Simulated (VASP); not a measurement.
# Zn15NiO16 (a cell with a defect) in VASP: single point with PBEsol+U

Aim: the single point of Zn15NiO16 (a cell with a defect) with PBEsol+U.

Everything below comes from runs of VASP 6.6.1. Logs are shortened: lines on timing, memory, paths and dates and some standing lists are left out, and cuts for length are marked.

**1. The structure**

The cell holds a defect, 32 atoms: a = 6.499 Å, b = 6.499 Å, c = 10.408 Å, α = 90.00°, β = 90.00°, γ = 120.00°.

**2. Single point, PBEsol+U**

The input, INCAR:

```
SYSTEM = Zn15NiO16
PREC = Accurate
ENCUT = 450
EDIFF = 1E-5
ISMEAR = 0
SIGMA = 0.03
LREAL = Auto
LASPH = .TRUE.
NELM = 120
ALGO = Normal
ISIF = 2
LWAVE = .FALSE.
LCHARG = .FALSE.
LMAXMIX = 4
LDAU = .TRUE.
LDAUTYPE = 2
LDAUL = 2 -1 -1
LDAUU = 5 0 0
LDAUJ = 0 0 0
LDAUPRINT = 1
GGA = PS
NBANDS = 165
LORBIT = 11
NELECT = 285.0
KPAR = 4
```

The input, KPOINTS:

```
Automatic mesh
0
G
  3 3 2
  0 0 0
```

The input, POSCAR:

```
Zn15NiO16
1.0
    6.4988000000      0.0000000000      0.0000000000
   -3.2494000000      5.6281258941      0.0000000000
    0.0000000000      0.0000000000     10.4076000000
Ni Zn O
1 15 16
Direct
    0.1666666667      0.3333333333      0.0000000000
    0.1666666667      0.3333333333      0.5000000000
    0.1666666667      0.8333333333      0.0000000000
    0.1666666667      0.8333333333      0.5000000000
    0.6666666667      0.3333333333      0.0000000000
    0.6666666667      0.3333333333      0.5000000000
    0.6666666667      0.8333333333      0.0000000000
    0.6666666667      0.8333333333      0.5000000000
    0.3333333333      0.1666666667      0.2500000000
    0.3333333333      0.1666666667      0.7500000000
    0.3333333333      0.6666666667      0.2500000000
    0.3333333333      0.6666666667      0.7500000000
    0.8333333333      0.1666666667      0.2500000000
    0.8333333333      0.1666666667      0.7500000000
    0.8333333333      0.6666666667      0.2500000000
    0.8333333333      0.6666666667      0.7500000000
    0.1666666667      0.3333333333      0.1910500000
    0.1666666667      0.3333333333      0.6910500000
    0.1666666667      0.8333333333      0.1910500000
    0.1666666667      0.8333333333      0.6910500000
    0.6666666667      0.3333333333      0.1910500000
    0.6666666667      0.3333333333      0.6910500000
    0.6666666667      0.8333333333      0.1910500000
    0.6666666667      0.8333333333      0.6910500000
    0.3333333333      0.1666666667      0.4410500000
    0.3333333333      0.1666666667      0.9410500000
    0.3333333333      0.6666666667      0.4410500000
    0.3333333333      0.6666666667      0.9410500000
    0.8333333333      0.1666666667      0.4410500000
    0.8333333333      0.1666666667      0.9410500000
    0.8333333333      0.6666666667      0.4410500000
    0.8333333333      0.6666666667      0.9410500000
```

Potentials or basis: VASP PAW PBE potentials, release 64 (Ni, Zn, O).

Run with:

```console
cat potpaw_PBE.64/Ni/POTCAR potpaw_PBE.64/Zn/POTCAR potpaw_PBE.64/O/POTCAR > POTCAR
mpirun -np 4 vasp_std > vasp.out
```

OUTCAR:

```text
SYSTEM = Zn15NiO16
   PREC = Accurate
   ENCUT = 450
   EDIFF = 1E-5
   ISMEAR = 0
   LREAL = Auto
   LASPH = .TRUE.
   NELM = 120
   ISIF = 2
   GGA = PS
   LORBIT = 11
   NELECT = 285.0

 ion  position               nearest neighbor table
   1  0.167  0.333  0.000-  26 1.97  28 1.97  30 1.97  17 1.99
   2  0.167  0.333  0.500-  25 1.97  27 1.97  29 1.97  18 1.99
   3  0.167  0.833  0.000-  28 1.97  26 1.97  32 1.97  19 1.99
   4  0.167  0.833  0.500-  27 1.97  25 1.97  31 1.97  20 1.99
   5  0.667  0.333  0.000-  30 1.97  32 1.97  26 1.97  21 1.99
   6  0.667  0.333  0.500-  29 1.97  31 1.97  25 1.97  22 1.99
[... 24 lines left out ...]
  31  0.833  0.667  0.441-   8 1.97   6 1.97   4 1.97  15 1.99
  32  0.833  0.667  0.941-   7 1.97   5 1.97   3 1.97  16 1.99

  LATTYP: Found a hexagonal cell.
 ALAT       =     6.4988000000
 C/A-ratio  =     1.6014648858

  Lattice vectors:

 A1 = (   6.4988000000,   0.0000000000,   0.0000000000)
 A2 = (  -3.2494000000,   5.6281258941,   0.0000000000)
 A3 = (   0.0000000000,   0.0000000000,  10.4076000000)

Analysis of symmetry for initial positions (statically):
=====================================================================
 Subroutine PRICEL returns:
 Original cell was already a primitive cell.

 Routine SETGRP: Setting up the symmetry group for a
 hexagonal supercell.

 Subroutine GETGRP returns: Found  6 space group operations
 (whereof  2 operations were pure point group operations)
 out of a pool of 24 trial point group operations.

The static configuration has the point symmetry C_1h.
 The point group associated with its full space group is C_3v.

Analysis of symmetry for dynamics (positions and initial velocities):
=====================================================================
 Subroutine PRICEL returns:
 Original cell was already a primitive cell.

 Routine SETGRP: Setting up the symmetry group for a
 hexagonal supercell.

 Subroutine GETGRP returns: Found  6 space group operations
 (whereof  2 operations were pure point group operations)
 out of a pool of 24 trial point group operations.

The dynamic configuration has the point symmetry C_1h.
 The point group associated with its full space group is C_3v.

 Subroutine INISYM returns: Found  6 space group operations
 (whereof  2 operations are pure point group operations),
 and found     1 'primitive' translations

----------------------------------------------------------------------------------------

                                     Primitive cell

  volume of cell :     380.6690

  direct lattice vectors                    reciprocal lattice vectors
     6.498800000  0.000000000  0.000000000     0.153874561  0.088839519  0.000000000
    -3.249400000  5.628125894  0.000000000     0.000000000  0.177679039  0.000000000
     0.000000000  0.000000000 10.407600000     0.000000000  0.000000000  0.096083631

  length of vectors
     6.498800000  6.498800000 10.407600000     0.177679039  0.177679039  0.096083631

  position of ions in fractional coordinates (direct lattice)
     0.166666667  0.333333333  0.000000000
     0.166666667  0.333333333  0.500000000
     0.166666667  0.833333333  0.000000000
     0.166666667  0.833333333  0.500000000
     0.666666667  0.333333333  0.000000000
     0.666666667  0.333333333  0.500000000
[... 24 lines left out ...]
     0.833333333  0.666666667  0.441050000
     0.833333333  0.666666667  0.941050000

  ion indices of the primitive-cell ions
   primitive index   ion index
                 1           1
                 2           2
                 3           3
                 4           4
                 5           5
                 6           6
[... 24 lines left out ...]
                31          31
                32          32

----------------------------------------------------------------------------------------
[... 63 lines left out ...]
   NUPDOWN=      -1.0000    fix difference up-down
   EMIN   =  10.00;   EMAX   =-10.00  energy-range for DOS
   EFERMI =   0.00;   METHOD = LEGACY
   ISMEAR =     0;   SIGMA  =   0.03  broadening in eV -4-tet -1-fermi 0-gaus
   EFERMI_NEDOS =   21; number of points for ismear=-14 and -15
   IALGO  =     38    algorithm
   IMIX   =      4    mixing-type and parameters
     AMIX     =   0.40;   BMIX     =  1.00
     AMIX_MAG =   1.60;   BMIX_MAG =  1.00
  volume/ion in A,a.u.               =      11.90        80.28
  Fermi-wavevector in a.u.,A,eV,Ry     =   1.486531  2.809136 30.065800  2.209774
  Thomas-Fermi vector in A             =   2.599806
   LORBIT       =     11    0 simple, 1 ext, 2 COOP (PROOUT), +10 PAW based schemes
 LDA+U is selected, type is set to LDAUTYPE =  2
   angular momentum for each species LDAUL =     2   -1   -1
   U (eV)           for each species LDAUU =   5.0  0.0  0.0
   J (eV)           for each species LDAUJ =   0.0  0.0  0.0
   GGA     = PS    functional components
   LHFCALC =     F    Hartree Fock is set to
   AEXX    =    0.0000 exact exchange contribution
   IVDW    =     0    specifies the selected vdW correction
   LEPSILON=     F    determine dielectric tensor
   LRPA    =     F    only Hartree local field effects (RPA)
 non-spin polarized calculation
 Gauss-broadening in eV      SIGMA  =   0.03
  energy-cutoff  :      450.00
  volume of cell :      380.67
 maximum number of plane-waves:      8305
 NGX is ok and might be reduce to    48
   NGX = 23   NGY = 23   NGZ = 37

atom =   1  type =  1  l = 2

 onsite density matrix

spin component  1

  0.9276 -0.0000 -0.0000 -0.0139 -0.0000
 -0.0000  0.9754  0.0000  0.0000 -0.0139
 -0.0000  0.0000  0.3613  0.0000 -0.0000
 -0.0139  0.0000  0.0000  0.9754 -0.0000
 -0.0000 -0.0139 -0.0000 -0.0000  0.9276

spin component  2

  0.9276 -0.0000 -0.0000 -0.0139 -0.0000
 -0.0000  0.9754  0.0000  0.0000 -0.0139
 -0.0000  0.0000  0.3613  0.0000 -0.0000
 -0.0139  0.0000  0.0000  0.9754 -0.0000
 -0.0000 -0.0139 -0.0000 -0.0000  0.9276

 occupancies and eigenvectors

  o =  0.3613  v =  0.0000  0.0000  1.0000 -0.0000  0.0000  0.0000  0.0000  0.0000  0.0000  0.0000      0.0000  0.0000  0.0000  0.0000  0.0000  0.0000  0.0000  0.0000  0.0000  0.0000
  o =  0.3613  v =  0.0000  0.0000  0.0000  0.0000  0.0000  0.0000  0.0000  1.0000 -0.0000  0.0000      0.0000  0.0000  0.0000  0.0000  0.0000  0.0000  0.0000  0.0000  0.0000  0.0000
  o =  0.9239  v =  0.0000  0.2600 -0.0000  0.0000  0.9656  0.0000  0.0000  0.0000  0.0000  0.0000      0.0000  0.0000  0.0000  0.0000  0.0000  0.0000  0.0000  0.0000  0.0000  0.0000
  o =  0.9239  v =  0.0000  0.0000  0.0000  0.0000  0.0000  0.0000  0.2600 -0.0000  0.0000  0.9656      0.0000  0.0000  0.0000  0.0000  0.0000  0.0000  0.0000  0.0000  0.0000  0.0000
  o =  0.9239  v =  0.9656 -0.0000  0.0000  0.2600 -0.0000  0.0000  0.0000  0.0000  0.0000  0.0000      0.0000  0.0000  0.0000  0.0000  0.0000  0.0000  0.0000  0.0000  0.0000  0.0000
  o =  0.9239  v =  0.0000  0.0000  0.0000  0.0000  0.0000  0.9656 -0.0000  0.0000  0.2600 -0.0000      0.0000  0.0000  0.0000  0.0000  0.0000  0.0000  0.0000  0.0000  0.0000  0.0000
  o =  0.9791  v =  0.0000  0.9656  0.0000 -0.0000 -0.2600  0.0000  0.0000  0.0000  0.0000  0.0000      0.0000  0.0000  0.0000  0.0000  0.0000  0.0000  0.0000  0.0000  0.0000  0.0000
  o =  0.9791  v =  0.0000  0.0000  0.0000  0.0000  0.0000  0.0000  0.9656  0.0000 -0.0000 -0.2600      0.0000  0.0000  0.0000  0.0000  0.0000  0.0000  0.0000  0.0000  0.0000  0.0000
  o =  0.9791  v =  0.0000  0.0000  0.0000  0.0000  0.0000  0.2600 -0.0000 -0.0000 -0.9656  0.0000      0.0000  0.0000  0.0000  0.0000  0.0000  0.0000  0.0000  0.0000  0.0000  0.0000
  o =  0.9791  v =  0.2600 -0.0000 -0.0000 -0.9656  0.0000  0.0000  0.0000  0.0000  0.0000  0.0000      0.0000  0.0000  0.0000  0.0000  0.0000  0.0000  0.0000  0.0000  0.0000  0.0000

 number of electron     285.0000541 magnetization

 Free energy of the ion-electron system (eV)
  ---------------------------------------------------
  ext. energy  EPLUGINS =         0.00000000
  ---------------------------------------------------
  free energy    TOTEN  =      -155.46988043 eV

  energy without entropy =     -155.46133541  energy(sigma->0) =     -155.46560792

 E-fermi :   1.1472     XC(G=0): -11.1457

 val. band max:        1.1274776868   @ k =   0.0000   0.0000   0.5000
 cond. band min:       1.1573448968   @ k =   0.3333   0.0000   0.0000
 fundamental gap:      0.0298672100
 Fermi energy:         1.1471558338

 k-point     1 :       0.0000    0.0000    0.0000
  band No.  band energies     occupation
      1     -16.9789      2.00000
      2     -16.6971      2.00000
      3     -16.5160      2.00000
      4     -16.3741      2.00000
      5     -16.3741      2.00000
      6     -16.3157      2.00000
[... 931 lines left out ...]
    153       7.7057      0.00000
    154       7.7114      0.00000
 [bands above 154 left out]

------------------------ aborting loop because EDIFF is reached ----------------------------------------

  FORCE on cell =-STRESS in cart. coord.  units (eV):
  Direction    XX          YY          ZZ          XY          YZ          ZX
  --------------------------------------------------------------------------------------
  -------------------------------------------------------------------------------------
  Total      -13.8853802    -13.8853802    -16.5813625      0.0000000      0.0000000     -0.0000000
  in kB      -58.4414241    -58.4414241    -69.7883981      0.0000000      0.0000000     -0.0000000
  external PRESSURE =     -62.2237488 kB  Pullay stress =       0.0000000 kB

 VOLUME and BASIS-vectors are now :
 -----------------------------------------------------------------------------
  energy-cutoff  :      450.00
  volume of cell :      380.67
      direct lattice vectors                 reciprocal lattice vectors
     6.498800000  0.000000000  0.000000000     0.153874561  0.088839519  0.000000000
    -3.249400000  5.628125894  0.000000000     0.000000000  0.177679039  0.000000000
     0.000000000  0.000000000 10.407600000     0.000000000  0.000000000  0.096083631

 POSITION                                       TOTAL-FORCE (eV/Angst)
 -----------------------------------------------------------------------------------
      0.00000      1.87604      0.00000        -0.000000      0.000000      0.934005
      0.00000      1.87604      5.20380        -0.000000      0.000000      0.072713
     -1.62470      4.69010      0.00000        -0.090916     -0.052490      0.141314
     -1.62470      4.69010      5.20380        -0.047355     -0.027340     -0.023211
      3.24940      1.87604      0.00000        -0.000000      0.104981      0.141314
      3.24940      1.87604      5.20380        -0.000000      0.054681     -0.023211
[... 24 lines left out ...]
      3.24940      3.75208      4.59027        -0.000000      0.000000     -0.024741
      3.24940      3.75208      9.79407        -0.000000      0.000000      0.009127
 -----------------------------------------------------------------------------------
    total drift:                                0.000000      0.000006      0.001606

  FREE ENERGIE OF THE ION-ELECTRON SYSTEM (eV)
  ---------------------------------------------------
  free  energy   TOTEN  =      -155.4698804279 eV

  energy  without entropy=     -155.4613354102  energy(sigma->0) =     -155.46560792

 total charge

# of ion       s       p       d       tot
------------------------------------------
    1        0.363   0.418   8.308   9.090
    2        0.458   0.489   9.895  10.842
    3        0.459   0.488   9.884  10.831
    4        0.457   0.488   9.894  10.838
    5        0.459   0.488   9.884  10.831
    6        0.457   0.488   9.894  10.838
[... 24 lines left out ...]
   31        1.554   3.427   0.000   4.981
   32        1.555   3.428   0.000   4.983
--------------------------------------------------
tot         32.126  62.462 156.654 251.242
```

Wall time 2.8 min (4 MPI ranks of Intel Xeon 6975P-C (Granite Rapids), shared host); peak memory 0.53 GiB.

What came out:

* Free energy: -155.4699 eV
* Largest force: 2.106 eV/Å
* Band gap on the k mesh: none (metal or under the smearing width)
* Valence electrons inside the program's atomic spheres: Ni 9.09; Zn 10.84, 10.83; O 4.95, 4.98, 4.96

Forces in eV/Å, atoms in the order of the input:
```
Ni   0.000  0.000  0.934
Zn   0.000  0.000  0.073
Zn  -0.091 -0.052  0.141
Zn  -0.047 -0.027 -0.023
Zn   0.000  0.105  0.141
Zn   0.000  0.055 -0.023
Zn   0.091 -0.052  0.141
Zn   0.047 -0.027 -0.023
Zn   0.265 -0.153  0.202
Zn  -0.011  0.006 -0.187
Zn   0.000  0.306  0.202
Zn   0.000 -0.012 -0.187
Zn  -0.265 -0.153  0.202
Zn   0.011  0.006 -0.187
Zn   0.000  0.000  0.127
Zn   0.000  0.000 -0.062
O    0.000  0.000 -2.106
O    0.000  0.000  0.088
O    0.044  0.025 -0.186
O    0.060  0.035  0.134
O    0.000 -0.051 -0.186
O    0.000 -0.069  0.134
O   -0.044  0.025 -0.186
O   -0.060  0.035  0.134
O   -0.049  0.028 -0.173
O   -0.345  0.199  0.413
O    0.000 -0.057 -0.173
O    0.000 -0.398  0.413
O    0.049  0.028 -0.173
O    0.345  0.199  0.413
O    0.000  0.000 -0.025
O    0.000  0.000  0.009
```

Levels at points of the mesh, in eV from the Fermi level:
| k point | band 140 | band 141 | band 142 | band 143 | band 144 | band 145 |
| --- | --- | --- | --- | --- | --- | --- |
| (0.00, 0.00, 0.00) | -0.10 | -0.10 | 0.18 | 0.18 | 0.41 | 0.84 |
| (0.00, 0.00, 0.50) | -0.02 | -0.02 | 0.14 | 0.14 | 0.24 | 1.96 |

Eigenvalues of the final occupation matrices:
```
    site  spin  trace               eigenvalues
site 1 d     1   4.17  0.36 0.92 0.92 0.98 0.98
site 1 d     2   4.17  0.36 0.92 0.92 0.98 0.98
```

Caveat: the k mesh is coarse (spacing up to 0.37 Å⁻¹), so the values aren't converged; the cell is charged against a uniform background, so pressure and absolute levels hang on convention; the cutoff is under 1.25 times the usual one of these potentials, so pressure, stress and relaxed cells hold a basis-set (Pulay) error; the PAW data sets were made with another functional, which shifts forces and pressure a little; an odd number of electrons without spin polarisation forces a metal; a magnetic or distorted state may lie lower; the run has no spin polarisation; U without spin polarisation on a metal has little footing. Spin polarisation is off, so any magnetic state and its effect on volume and gap are missing.
